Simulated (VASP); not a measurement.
PmHf under changes of volume

One of the cells (26.835 Å³/atom); the others are scaled copies at fixed shape and fractional positions:

```xyz
2
Lattice="3.3520 0.0000 0.0000 -1.6760 2.9029 0.0000 0.0000 0.0000 5.5155" Properties=species:S:1:pos:R:3 pbc="T T T"
Hf    0.0000    1.9353    2.7577
Pm    0.0000    0.0000    0.0000
```

The cell comes from a database or a generator and needn't be the stable form of this composition.

```yaml
Program: VASP 6.6.1
Functional: PBE
Potentials_or_basis: VASP PAW PBE potentials, release 64 (Hf_pv, Pm)
Cutoff: 520 eV
k_mesh: 9 × 9 × 5
Occupations: fermi-dirac, width 0.05 eV
Spin: collinear spin, ferromagnetic start
Starting_moments: "[0.0, 4.0] μB"
```

| volume (Å³/atom) | energy over the lowest point (meV/atom) | pressure (GPa) | moment (μB per cell) |
| --- | --- | --- | --- |
| 25.739 | 0.27 | 0.9 | 5.05 |
| 26.287 | 0.00 | -0.4 | 5.07 |
| 26.835 | 3.52 | -1.4 | 5.10 |
| 27.930 | ? | ? | ? |
| 28.478 | 33.12 | -4.1 | 5.17 |

Problem. What does the run at 27.930 Å³/atom give?

Solution. Energy over the lowest point 20.40 meV/atom; pressure -3.3 GPa; moment 5.15 μB per cell.

Worked out: A Birch-Murnaghan fit of order 2 (a polynomial in V^(-2/3)) to the other rows has its minimum at 26.05 Å³/atom with B0 = V·E''(V) = 55 GPa at fixed shape and positions, which overstates the stiffness. It gives 20.39 meV/atom at 27.930 Å³/atom, against the run's 20.40, and -dE/dV = -3.3 GPa, against -3.3. A straight line through the other rows of the moment, of slope 0.0443 μB per Å³/atom, gives 5.15 μB, against the run's 5.15.

Energies are extrapolated to zero smearing.

Caveats: the magnetic or orbital state may not be the lowest; without U or exact exchange the f levels are misplaced, which can close gaps and shift moments and volumes.

Run times: 5 timed runs behind this (PBE equation of state; inputs of 2 atoms) needed 85 s to 4.6 min of wall time each (median 88 s), on one MPI rank of Intel Xeon 6975P-C (Granite Rapids). Launch command: `mpirun -np 1 vasp_std > vasp.out`. The hosts were shared, so the times are rough.
